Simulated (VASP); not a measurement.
# Nb2AlC (P6_3/mmc) in VASP: a series of runs

Runs on Nb2AlC. Level: PBEsol. Tasks: single point.

Everything below comes from runs of VASP 6.6.1. Logs are shortened: lines on timing, memory, paths and dates and some standing lists are left out, and cuts for length are marked.

**1. The cell of the first run**

It takes space group P6_3/mmc (No. 194, hexagonal). The conventional cell has a = 3.123 Å, b = 3.123 Å, c = 13.938 Å, α = 90.00°, β = 90.00°, γ = 120.00°. Al (site symmetry -6m2) has 6 Nb at 2.87 Å and 6 Al at 3.12 Å and 6 C at 3.92 Å within 4.0 Å. Nb (site symmetry 3m) has 3 C at 2.19 Å and 3 Al at 2.87 Å within 2.9 Å. C (site symmetry -3m) has 6 Nb at 2.19 Å within 2.9 Å.

**2. Single point, PBEsol**

INCAR

```
PREC = Accurate
ENCUT = 520
EDIFF = 1E-6
ISMEAR = 0
SIGMA = 0.1
LREAL = False
LASPH = True
NELM = 80
ALGO = Normal
ISIF = 2
LWAVE = False
LCHARG = True
GGA = PS
LELF = True
LVHAR = True
NBANDS = 43
```

KPOINTS

```
regular mesh
0
Gamma
  12 12 4
```

POSCAR

```
Nb2AlC
1.0
    3.1225695162      0.0000000000      0.0000000000
   -1.5612847581      2.7042245261      0.0000000000
    0.0000000000      0.0000000000     13.9380655300
Al Nb C
2 4 2
Direct
    0.3333333300      0.6666666700      0.7500000000
    0.6666666700      0.3333333300      0.2500000000
    0.3333333300      0.6666666700      0.0897486000
    0.6666666700      0.3333333300      0.5897486000
    0.6666666700      0.3333333300      0.9102514000
    0.3333333300      0.6666666700      0.4102514000
    0.0000000000      0.0000000000      0.0000000000
    0.0000000000      0.0000000000      0.5000000000
```

Potentials or basis: VASP PAW PBE potentials, release 64 (Al, Nb_sv, C).

On the command line:

```bash
$ cat potpaw_PBE.64/Al/POTCAR potpaw_PBE.64/Nb_sv/POTCAR potpaw_PBE.64/C/POTCAR > POTCAR
$ mpirun -np 1 vasp_std > vasp.out
```

OUTCAR:

```text
PREC = Accurate
   ENCUT = 520
   EDIFF = 1E-6
   ISMEAR = 0
   LREAL = False
   LASPH = True
   NELM = 80
   ISIF = 2
   GGA = PS

 ion  position               nearest neighbor table
   1  0.333  0.667  0.750-   4 2.87   5 2.87   4 2.87   5 2.87   4 2.87   5 2.87
   2  0.667  0.333  0.250-   3 2.87   6 2.87   3 2.87   6 2.87   3 2.87   6 2.87
   3  0.333  0.667  0.090-   7 2.19   7 2.19   7 2.19   2 2.87   2 2.87   2 2.87
   4  0.667  0.333  0.590-   8 2.19   8 2.19   8 2.19   1 2.87   1 2.87   1 2.87
   5  0.667  0.333  0.910-   7 2.19   7 2.19   7 2.19   1 2.87   1 2.87   1 2.87
   6  0.333  0.667  0.410-   8 2.19   8 2.19   8 2.19   2 2.87   2 2.87   2 2.87
   7  0.000  0.000  0.000-   3 2.19   5 2.19   3 2.19   5 2.19   5 2.19   3 2.19
   8  0.000  0.000  0.500-   4 2.19   6 2.19   6 2.19   4 2.19   4 2.19   6 2.19

  LATTYP: Found a hexagonal cell.
 ALAT       =     3.1225695162
 C/A-ratio  =     4.4636525969

  Lattice vectors:

 A1 = (   3.1225695162,   0.0000000000,   0.0000000000)
 A2 = (  -1.5612847581,   2.7042245261,   0.0000000000)
 A3 = (   0.0000000000,   0.0000000000,  13.9380655300)

Analysis of symmetry for initial positions (statically):
=====================================================================
 Subroutine PRICEL returns:
 Original cell was already a primitive cell.

 Routine SETGRP: Setting up the symmetry group for a
 hexagonal supercell.

 Subroutine GETGRP returns: Found 24 space group operations
 (whereof 12 operations were pure point group operations)
 out of a pool of 24 trial point group operations.

The static configuration has the point symmetry D_3d.
 The point group associated with its full space group is D_6h.

Analysis of symmetry for dynamics (positions and initial velocities):
=====================================================================
 Subroutine PRICEL returns:
 Original cell was already a primitive cell.

 Routine SETGRP: Setting up the symmetry group for a
 hexagonal supercell.

 Subroutine GETGRP returns: Found 24 space group operations
 (whereof 12 operations were pure point group operations)
 out of a pool of 24 trial point group operations.

The dynamic configuration has the point symmetry D_3d.
 The point group associated with its full space group is D_6h.

 Subroutine INISYM returns: Found 24 space group operations
 (whereof 12 operations are pure point group operations),
 and found     1 'primitive' translations

[... 111 lines left out ...]
   NFREE  =      0    steps in history (QN), initial steepest desc. (CG)
   ISIF   =      2    stress and relaxation
   ISYM   =      2    0-nonsym 1-usesym 2-fastsym
   POTIM  = 0.5000    time-step for ionic-motion
   TEBEG  =    0.0;   TEEND  =   0.0 temperature during run
   PSTRESS=    0.0 pullay stress
   NELECT =      66.0000    total number of electrons
   NUPDOWN=      -1.0000    fix difference up-down
   EMIN   =  10.00;   EMAX   =-10.00  energy-range for DOS
   EFERMI =   0.00;   METHOD = LEGACY
   ISMEAR =     0;   SIGMA  =   0.10  broadening in eV -4-tet -1-fermi 0-gaus
   EFERMI_NEDOS =   21; number of points for ismear=-14 and -15
   IALGO  =     38    algorithm
   IMIX   =      4    mixing-type and parameters
     AMIX     =   0.40;   BMIX     =  1.00
     AMIX_MAG =   1.60;   BMIX_MAG =  1.00
  volume/ion in A,a.u.               =      14.71        99.28
  Fermi-wavevector in a.u.,A,eV,Ry     =   1.350010  2.551149 24.796989  1.822527
  Thomas-Fermi vector in A             =   2.477550
   LORBIT       =      0    0 simple, 1 ext, 2 COOP (PROOUT), +10 PAW based schemes
   GGA     = PS    functional components
   LHFCALC =     F    Hartree Fock is set to
   AEXX    =    0.0000 exact exchange contribution
   IVDW    =     0    specifies the selected vdW correction
   LEPSILON=     F    determine dielectric tensor
   LRPA    =     F    only Hartree local field effects (RPA)
 non-spin polarized calculation
 Gauss-broadening in eV      SIGMA  =   0.10
  energy-cutoff  :      520.00
  volume of cell :      117.69
 maximum number of plane-waves:      3204
 NGX is ok and might be reduce to    24
   NGX = 11   NGY = 11   NGZ = 51

 number of electron      66.0000000 magnetization

 Free energy of the ion-electron system (eV)
  ---------------------------------------------------
  ext. energy  EPLUGINS =         0.00000000
  ---------------------------------------------------
  free energy    TOTEN  =       -75.91754195 eV

  energy without entropy =      -75.90307587  energy(sigma->0) =      -75.91030891

 E-fermi :  10.1228     XC(G=0): -11.9772

 val. band max:       10.1187427156   @ k =   0.0833   0.0833   0.0000
 cond. band min:      10.1310009053   @ k =   0.0833   0.0833   0.2500
 fundamental gap:      0.0122581897
 Fermi energy:        10.1228043370

 k-point     1 :       0.0000    0.0000    0.0000
  band No.  band energies     occupation
      1     -44.9147      2.00000
      2     -44.9145      2.00000
      3     -44.8404      2.00000
      4     -44.8403      2.00000
      5     -21.3741      2.00000
      6     -21.3670      2.00000
[... 1093 lines left out ...]
     42      12.6523      0.00000
     43      13.6079      0.00000

 [... further k-points ...]

------------------------ aborting loop because EDIFF is reached ----------------------------------------

  FORCE on cell =-STRESS in cart. coord.  units (eV):
  Direction    XX          YY          ZZ          XY          YZ          ZX
  --------------------------------------------------------------------------------------
  -------------------------------------------------------------------------------------
  Total       -4.7298628     -4.7298628     -4.5245274     -0.0000000      0.0000000      0.0000000
  in kB      -64.3875291    -64.3875291    -61.5923026     -0.0000000      0.0000000      0.0000000
  external PRESSURE =     -63.4557869 kB  Pullay stress =       0.0000000 kB

 VOLUME and BASIS-vectors are now :
 -----------------------------------------------------------------------------
  energy-cutoff  :      520.00
  volume of cell :      117.69
      direct lattice vectors                 reciprocal lattice vectors
     3.122569516  0.000000000  0.000000000     0.320249075  0.184895890  0.000000000
    -1.561284758  2.704224526  0.000000000     0.000000000  0.369791780  0.000000000
     0.000000000  0.000000000 13.938065530     0.000000000  0.000000000  0.071745968

 POSITION                                       TOTAL-FORCE (eV/Angst)
 -----------------------------------------------------------------------------------
     -0.00000      1.80282     10.45355        -0.000000      0.000000      0.000000
      1.56128      0.90141      3.48452        -0.000000     -0.000000      0.000000
     -0.00000      1.80282      1.25092         0.000000     -0.000000     -0.562075
      1.56128      0.90141      8.21995        -0.000000      0.000000     -0.562075
      1.56128      0.90141     12.68714        -0.000000      0.000000      0.562075
     -0.00000      1.80282      5.71811         0.000000     -0.000000      0.562075
      0.00000      0.00000      0.00000        -0.000000     -0.000000      0.000000
      0.00000      0.00000      6.96903        -0.000000     -0.000000      0.000000
 -----------------------------------------------------------------------------------
    total drift:                               -0.000023      0.000013     -0.000001

  FREE ENERGIE OF THE ION-ELECTRON SYSTEM (eV)
  ---------------------------------------------------
  free  energy   TOTEN  =       -75.9175419459 eV

  energy  without entropy=      -75.9030758663  energy(sigma->0) =      -75.91030891
```

stdout:

```text
POSCAR found type information on POSCAR AlNbC
 POSCAR found :  3 types and       8 ions
 scaLAPACK will be used
 -----------------------------------------------------------------------------
|                                                                             |
|                                                                             |
|     You enforced a specific xc type in the INCAR file but a different       |
|     I HOPE YOU KNOW WHAT YOU ARE DOING!                                     |
|                                                                             |
 -----------------------------------------------------------------------------

 LDA part: xc-table for (Slater+PW92), standard interpolation
 POSCAR, INCAR and KPOINTS ok, starting setup
 FFT: planning ... GRIDC
 FFT: planning ... GRID_SOFT
 FFT: planning ... GRID
 WAVECAR not read
 entering main loop
```

Run time: 6.4 min. Hardware: 1 thread of Intel Xeon Platinum 8259CL at 2.50GHz (Skylake/Cascade Lake), shared host; peak memory 0.39 GiB.

Results:

```yaml
Free_energy: -75.9175 eV
Pressure: -6.3 GPa
Largest_force: 0.562 eV/Å
Band_gap_on_the_k_mesh: zero (bands 33 and 34 overlap by 2.39 eV)
```

Forces in eV/Å, atoms in the order of the input:
```
Al   0.000  0.000  0.000
Al   0.000  0.000  0.000
Nb   0.000  0.000 -0.562
Nb   0.000  0.000 -0.562
Nb   0.000  0.000  0.562
Nb   0.000  0.000  0.562
C    0.000  0.000  0.000
C    0.000  0.000  0.000
```

Stress tensor (GPa, compression positive):
```
-6.44  0.00  0.00
 0.00 -6.44  0.00
 0.00  0.00 -6.16
```

Levels at points of the mesh, in eV from the Fermi level:
```csv
k point,band 29,band 30,band 31,band 32,band 33,band 34,band 35,band 36,band 37,band 38
"(0.00, 0.00, 0.00)",-1.50,-0.89,-0.33,-0.33,-0.30,-0.30,1.01,1.01,1.12,1.12
"(0.50, 0.00, 0.00)",-2.89,-2.54,-1.40,-1.29,1.08,1.42,1.65,1.73,1.88,2.19
"(0.00, 0.00, 0.50)",-1.08,-1.08,-0.31,-0.31,-0.31,-0.31,1.07,1.07,1.07,1.07
"(0.50, 0.00, 0.50)",-2.79,-2.79,-1.35,-1.35,1.49,1.49,1.61,1.61,1.83,1.83
```

Caveat: the cell stands under tension; the PAW data sets were made with another functional, which shifts forces and pressure a little.

**3. Single point, PBEsol (14.75 Å³/atom)**

This run uses another cell than the first one, of 14.75 Å³/atom.

INCAR

```
PREC = Accurate
ENCUT = 520
EDIFF = 1E-6
ISMEAR = 0
SIGMA = 0.1
LREAL = False
LASPH = True
NELM = 100
ALGO = Normal
ISIF = 2
LWAVE = False
LCHARG = False
GGA = PS
NBANDS = 43
```

KPOINTS

```
Automatic mesh
0
Gamma
  12 12 4
```

POSCAR

```
Nb2AlC
1.0
    3.1210118926      0.0000000000      0.0000000000
   -1.5605059463      2.7028755845      0.0000000000
    0.0000000000      0.0000000000     13.9883189689
Al Nb C
2 4 2
Direct
    0.3333333333      0.6666666667      0.7500000000
    0.6666666667      0.3333333333      0.2500000000
    0.3333333333      0.6666666667      0.0879978972
    0.6666666667      0.3333333333      0.5879978972
    0.6666666667      0.3333333333      0.9120021028
    0.3333333333      0.6666666667      0.4120021028
    0.0000000000      0.0000000000      0.0000000000
    0.0000000000      0.0000000000      0.5000000000
```

Potentials or basis: VASP PAW PBE potentials, release 64 (Al, Nb_sv, C).

On the command line:

```bash
$ cat potpaw_PBE.64/Al/POTCAR potpaw_PBE.64/Nb_sv/POTCAR potpaw_PBE.64/C/POTCAR > POTCAR
$ mpirun -np 1 vasp_std > vasp.out
```

OUTCAR:

```text
PREC = Accurate
   ENCUT = 520
   EDIFF = 1E-6
   ISMEAR = 0
   LREAL = False
   LASPH = True
   NELM = 100
   ISIF = 2
   GGA = PS

 ion  position               nearest neighbor table
   1  0.333  0.667  0.750-   4 2.90   5 2.90   4 2.90   5 2.90   4 2.90   5 2.90
   2  0.667  0.333  0.250-   3 2.90   6 2.90   3 2.90   6 2.90   3 2.90   6 2.90
   3  0.333  0.667  0.088-   7 2.18   7 2.18   7 2.18   2 2.90   2 2.90   2 2.90
   4  0.667  0.333  0.588-   8 2.18   8 2.18   8 2.18   1 2.90   1 2.90   1 2.90
[... 1323 lines left out ...]
  Total       -3.9652432     -3.9652432     -3.9878374     -0.0000000     -0.0000000      0.0000000
  in kB      -53.8385563    -53.8385563    -54.1453314     -0.0000000     -0.0000000      0.0000000
  external PRESSURE =     -53.9408147 kB  Pullay stress =       0.0000000 kB

 VOLUME and BASIS-vectors are now :
 -----------------------------------------------------------------------------
  energy-cutoff  :      520.00
  volume of cell :      118.00
      direct lattice vectors                 reciprocal lattice vectors
     3.121011893  0.000000000  0.000000000     0.320408904  0.184988167  0.000000000
    -1.560505946  2.702875585  0.000000000     0.000000000  0.369976334  0.000000000
     0.000000000  0.000000000 13.988318969     0.000000000  0.000000000  0.071488218

 POSITION                                       TOTAL-FORCE (eV/Angst)
 -----------------------------------------------------------------------------------
     -0.00000      1.80192     10.49124         0.000000     -0.000000     -0.000000
      1.56051      0.90096      3.49708         0.000000      0.000000     -0.000000
     -0.00000      1.80192      1.23094        -0.000000     -0.000000     -0.016327
      1.56051      0.90096      8.22510         0.000000      0.000000     -0.016327
      1.56051      0.90096     12.75738         0.000000      0.000000      0.016327
     -0.00000      1.80192      5.76322        -0.000000     -0.000000      0.016327
      0.00000      0.00000      0.00000         0.000000      0.000000     -0.000000
      0.00000      0.00000      6.99416         0.000000      0.000000     -0.000000
 -----------------------------------------------------------------------------------
    total drift:                               -0.000001      0.000000     -0.000000

  FREE ENERGIE OF THE ION-ELECTRON SYSTEM (eV)
  ---------------------------------------------------
  free  energy   TOTEN  =       -75.9350906077 eV

  energy  without entropy=      -75.9188917177  energy(sigma->0) =      -75.92699116
```

stdout:

```text
POSCAR found type information on POSCAR AlNbC
 POSCAR found :  3 types and       8 ions
 scaLAPACK will be used
 -----------------------------------------------------------------------------
|                                                                             |
|                                                                             |
|     You enforced a specific xc type in the INCAR file but a different       |
|     I HOPE YOU KNOW WHAT YOU ARE DOING!                                     |
|                                                                             |
 -----------------------------------------------------------------------------

 LDA part: xc-table for (Slater+PW92), standard interpolation
 POSCAR, INCAR and KPOINTS ok, starting setup
 FFT: planning ... GRIDC
 FFT: planning ... GRID_SOFT
 FFT: planning ... GRID
 WAVECAR not read
 entering main loop
```

Run time: 5.8 min. Hardware: 1 thread of Intel Xeon Platinum 8259CL at 2.50GHz (Skylake/Cascade Lake), shared host; peak memory 0.39 GiB.

Results:

```
Free energy            : -75.9351 eV
Pressure               : -5.4 GPa
Largest force          : 0.016 eV/Å
Band gap on the k mesh : zero (bands 33 and 34 overlap by 2.36 eV)
```

Forces in eV/Å, atoms in the order of the input:
```
Al   0.000  0.000  0.000
Al   0.000  0.000  0.000
Nb   0.000  0.000 -0.016
Nb   0.000  0.000 -0.016
Nb   0.000  0.000  0.016
Nb   0.000  0.000  0.016
C    0.000  0.000  0.000
C    0.000  0.000  0.000
```

Caveat: the cell stands under tension; the PAW data sets were made with another functional, which shifts forces and pressure a little.
